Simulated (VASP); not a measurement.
# CrAuS2 (R-3m) in VASP: single point with r2SCAN

Aim: the single point of CrAuS2 with r2SCAN.

Program: VASP 6.6.1. These are calculated values, not measurements. Logs are shortened: lines on timing, memory, paths and dates and some standing lists are left out, and cuts for length are marked.

**1. The cell of the first run**

The structure is trigonal, space group R-3m (No. 166). The conventional cell has a = 3.538 Å, b = 3.538 Å, c = 21.336 Å, α = 90.00°, β = 90.00°, γ = 120.00°. Within 3.2 Å of Cr (site symmetry -3m) lie 6 S at 2.40 Å. Within 3.0 Å of S (site symmetry 3m) lie 1 Au at 2.30 Å and 3 Cr at 2.40 Å. Au (site symmetry -3m) has 2 S at 2.30 Å within 3.0 Å.

**2. Single point, r2SCAN, collinear spin, ferromagnetic start**

File POSCAR:

```
CrAuS2
1.0
    1.7691712263      1.0214314837      7.1121472053
   -1.7691712263      1.0214314837      7.1121472053
    0.0000000000     -2.0428629675      7.1121472053
Cr S Au
1 2 1
Direct
    0.5000000000      0.5000000000      0.5000000000
    0.8923223802      0.8923223802      0.8923223802
    0.1076776198      0.1076776198      0.1076776198
    0.0000000000      0.0000000000      0.0000000000
```

File INCAR.step1:

```
SYSTEM = CrAuS2
PREC = Accurate
ENCUT = 520
ISMEAR = 0
SIGMA = 0.02
LREAL = .False.
LASPH = .True.
NELM = 150
ISPIN = 2
MAGMOM = 3 0 0 0
LMAXMIX = 4
NBANDS = 30
GGA = PE
ALGO = Normal
EDIFF = 1E-4
LWAVE = .True.
LCHARG = .False.
KPAR = 4
```

File INCAR.step2:

```
SYSTEM = CrAuS2
PREC = Accurate
ENCUT = 520
EDIFF = 1E-6
ISMEAR = 0
SIGMA = 0.02
LREAL = .False.
LASPH = .True.
NELM = 150
ALGO = Normal
ISIF = 2
LWAVE = .False.
LCHARG = .False.
ISPIN = 2
MAGMOM = 3 0 0 0
LORBIT = 11
LMAXMIX = 4
METAGGA = R2SCAN
LMIXTAU = .True.
NBANDS = 30
ISTART = 1
KPAR = 4
```

File KPOINTS:

```
regular mesh
0
Gamma
  12 12 12
  0 0 0
```

Potentials or basis: VASP PAW PBE potentials, release 64 (Cr_pv, S, Au).

The run is started by

```console
cat potpaw_PBE.64/Cr_pv/POTCAR potpaw_PBE.64/S/POTCAR potpaw_PBE.64/Au/POTCAR > POTCAR
cp INCAR.step1 INCAR
mpirun -np 4 vasp_std > vasp.out
cp INCAR.step2 INCAR
mpirun -np 4 vasp_std > vasp.out
```

OUTCAR:

```text
SYSTEM = CrAuS2
   PREC = Accurate
   ENCUT = 520
   EDIFF = 1E-6
   ISMEAR = 0
   LREAL = .False.
   LASPH = .True.
   NELM = 150
   ISIF = 2
   ISPIN = 2
   LORBIT = 11
   METAGGA = R2SCAN
   ISTART = 1

 ion  position               nearest neighbor table
   1  0.500  0.500  0.500-   3 2.40   2 2.40   3 2.40   3 2.40   2 2.40   2 2.40
   2  0.892  0.892  0.892-   4 2.30   1 2.40   1 2.40   1 2.40
   3  0.108  0.108  0.108-   4 2.30   1 2.40   1 2.40   1 2.40
   4  0.000  0.000  0.000-   2 2.30   3 2.30

  LATTYP: Found a trigonal (rhomboedric) cell.
 ALAT       =     7.3997247904
 COS(alpha) =     0.8856756884

  Lattice vectors:

 A1 = (   1.7691712263,   1.0214314837,   7.1121472053)
 A2 = (  -1.7691712263,   1.0214314837,   7.1121472053)
 A3 = (   0.0000000000,  -2.0428629675,   7.1121472053)

Analysis of symmetry for initial positions (statically):
=====================================================================
 Subroutine PRICEL returns:
 Original cell was already a primitive cell.

 Routine SETGRP: Setting up the symmetry group for a
 trigonal (rhombohedral) supercell.

 Subroutine GETGRP returns: Found 12 space group operations
 (whereof 12 operations were pure point group operations)
 out of a pool of 12 trial point group operations.

The static configuration has the point symmetry D_3d.

Analysis of symmetry for dynamics (positions and initial velocities):
=====================================================================
 Subroutine PRICEL returns:
 Original cell was already a primitive cell.

 Routine SETGRP: Setting up the symmetry group for a
 trigonal (rhombohedral) supercell.

 Subroutine GETGRP returns: Found 12 space group operations
 (whereof 12 operations were pure point group operations)
 out of a pool of 12 trial point group operations.

The dynamic configuration has the point symmetry D_3d.

Analysis of structural, dynamic, and magnetic symmetry:
=====================================================================
 Subroutine PRICEL returns:
 Original cell was already a primitive cell.

 Routine SETGRP: Setting up the symmetry group for a
 trigonal (rhombohedral) supercell.

 Subroutine GETGRP returns: Found 12 space group operations
 (whereof 12 operations were pure point group operations)
 out of a pool of 12 trial point group operations.

The overall configuration has the point symmetry D_3d.

 Subroutine INISYM returns: Found 12 space group operations
 (whereof 12 operations are pure point group operations),
 and found     1 'primitive' translations

[... 128 lines left out ...]
   LRPA    =     F    only Hartree local field effects (RPA)
 spin polarized calculation
 Gauss-broadening in eV      SIGMA  =   0.02
  energy-cutoff  :      520.00
  volume of cell :       77.11
 maximum number of plane-waves:      2112
   NGX = 27   NGY = 27   NGZ = 27

 number of electron      34.9999995 magnetization       2.9999997

 Free energy of the ion-electron system (eV)
  ---------------------------------------------------
  ext. energy  EPLUGINS =         0.00000000
  ---------------------------------------------------
  free energy    TOTEN  =       -84.68597163 eV

  energy without entropy =      -84.68597163  energy(sigma->0) =      -84.68597163

 E-fermi :   5.3960     XC(G=0): -11.0231

 val. band max:        5.2414934846   @ k =   0.5000   0.4167   0.4167
 cond. band min:       6.3139491547   @ k =   0.4167   0.4167   0.0833
 fundamental gap:      1.0724556701
 Fermi energy:         5.3960052362

 spin component 1

 k-point     1 :       0.0000    0.0000    0.0000
  band No.  band energies     occupation
      1     -40.7667      1.00000
      2     -40.7667      1.00000
      3     -40.7606      1.00000
      4      -9.6775      1.00000
      5      -7.9057      1.00000
      6      -2.3525      1.00000
[... 757 lines left out ...]
     28      14.7757      0.00000
     29      15.1225      0.00000

 [... further k-points ...]

 spin component 2

 k-point     1 :       0.0000    0.0000    0.0000
  band No.  band energies     occupation
      1     -36.9749      1.00000
      2     -36.9131      1.00000
      3     -36.9131      1.00000
      4      -9.6795      1.00000
      5      -7.9850      1.00000
      6      -2.1355      1.00000
[... 757 lines left out ...]
     28      15.3935      0.00000
     29      15.5574      0.00000

 [... further k-points ...]

 [bands above 29 left out]

------------------------ aborting loop because EDIFF is reached ----------------------------------------

  FORCE on cell =-STRESS in cart. coord.  units (eV):
  Direction    XX          YY          ZZ          XY          YZ          ZX
  --------------------------------------------------------------------------------------
  -------------------------------------------------------------------------------------
  Total       -0.0100672     -0.0100672     -0.1077346      0.0000000      0.0000000      0.0000000
  in kB       -0.2091636     -0.2091636     -2.2383851      0.0000000      0.0000000      0.0000000
  external PRESSURE =      -0.8855707 kB  Pullay stress =       0.0000000 kB

 VOLUME and BASIS-vectors are now :
 -----------------------------------------------------------------------------
  energy-cutoff  :      520.00
  volume of cell :       77.11
      direct lattice vectors                 reciprocal lattice vectors
     1.769171226  1.021431484  7.112147205     0.282618207  0.163169698  0.046868171
    -1.769171226  1.021431484  7.112147205    -0.282618207  0.163169698  0.046868171
     0.000000000 -2.042862968  7.112147205     0.000000000 -0.326339396  0.046868171

 POSITION                                       TOTAL-FORCE (eV/Angst)
 -----------------------------------------------------------------------------------
      0.00000     -0.00000     10.66822         0.000000     -0.000000      0.000000
      0.00000     -0.00000     19.03898         0.000000     -0.000000      0.019736
      0.00000     -0.00000      2.29746         0.000000      0.000000     -0.019736
      0.00000      0.00000      0.00000         0.000000      0.000000     -0.000000
 -----------------------------------------------------------------------------------
    total drift:                               -0.000000      0.000000      0.000000

  FREE ENERGIE OF THE ION-ELECTRON SYSTEM (eV)
  ---------------------------------------------------
  free  energy   TOTEN  =       -84.6859716283 eV

  energy  without entropy=      -84.6859716283  energy(sigma->0) =      -84.68597163

 total charge

# of ion       s       p       d       tot
------------------------------------------
    1        0.427   6.290   4.036  10.753
    2        1.310   2.449   0.000   3.759
    3        1.310   2.449   0.000   3.759
    4        0.631   0.277   8.786   9.694
--------------------------------------------------
tot          3.678  11.465  12.822  27.965

 magnetization (x)

# of ion       s       p       d       tot
------------------------------------------
    1        0.069   0.042   2.873   2.984
    2       -0.006  -0.069   0.000  -0.074
    3       -0.006  -0.069   0.000  -0.074
    4        0.017   0.007  -0.018   0.007
--------------------------------------------------
tot          0.075  -0.088   2.855   2.842
```

OSZICAR.step1:

```text
N       E                     dE             d eps       ncg     rms          rms(c)
DAV:   1     0.274788486098E+03    0.27479E+03   -0.17574E+04 23320   0.112E+03
DAV:   2    -0.914986477678E+01   -0.28394E+03   -0.26812E+03 24526   0.297E+02
DAV:   3    -0.249668338150E+02   -0.15817E+02   -0.15556E+02 27600   0.746E+01
DAV:   4    -0.252154601265E+02   -0.24863E+00   -0.24807E+00 26706   0.954E+00
DAV:   5    -0.252224445664E+02   -0.69844E-02   -0.69418E-02 32402   0.154E+00    0.177E+01
DAV:   6    -0.243936246266E+02    0.82882E+00   -0.14032E+01 25910   0.347E+01    0.156E+01
DAV:   7    -0.232762682682E+02    0.11174E+01   -0.65505E+00 26268   0.376E+01    0.926E+00
DAV:   8    -0.230904456563E+02    0.18582E+00   -0.54352E-01 26704   0.622E+00    0.406E+00
DAV:   9    -0.230749623529E+02    0.15483E-01   -0.12192E-01 27882   0.349E+00    0.129E+00
DAV:  10    -0.230771732168E+02   -0.22109E-02   -0.20869E-02 25638   0.132E+00    0.375E-01
DAV:  11    -0.230770089971E+02    0.16422E-03   -0.22234E-03 27738   0.436E-01    0.160E-01
DAV:  12    -0.230770926120E+02   -0.83615E-04   -0.30767E-04 23688   0.111E-01
   1 F= -.23077093E+02 E0= -.23077093E+02  d E =-.114267E-43  mag=     2.9995
```

Wall time 55 min (4 MPI ranks of Intel Xeon Platinum 8488C (Sapphire Rapids), shared host); peak memory 1.2 GiB.

What came out:

```
Free energy                                           : -84.6860 eV
Pressure                                              : -0.1 GPa
Largest force                                         : 0.020 eV/Å
Band gap on the k mesh                                : 1.07 eV, indirect (least direct gap 1.61 eV)
Net moment                                            : 3.00 μB per cell
Site moments                                          : Cr +2.98; S -0.07; Au +0.01 μB
Valence electrons inside the program's atomic spheres : Cr 10.75; S 3.76; Au 9.69
```

Forces on the atoms (eV/Å):
```
Cr   0.000  0.000  0.000
S    0.000  0.000  0.020
S    0.000  0.000 -0.020
Au   0.000  0.000  0.000
```

Caveat: the PAW data sets were made with another functional, which shifts forces and pressure a little; spin-orbit coupling is left out, which moves the levels of the heavy elements; a cell with one magnetic atom can't hold antiferromagnetic order, which such compounds often take.
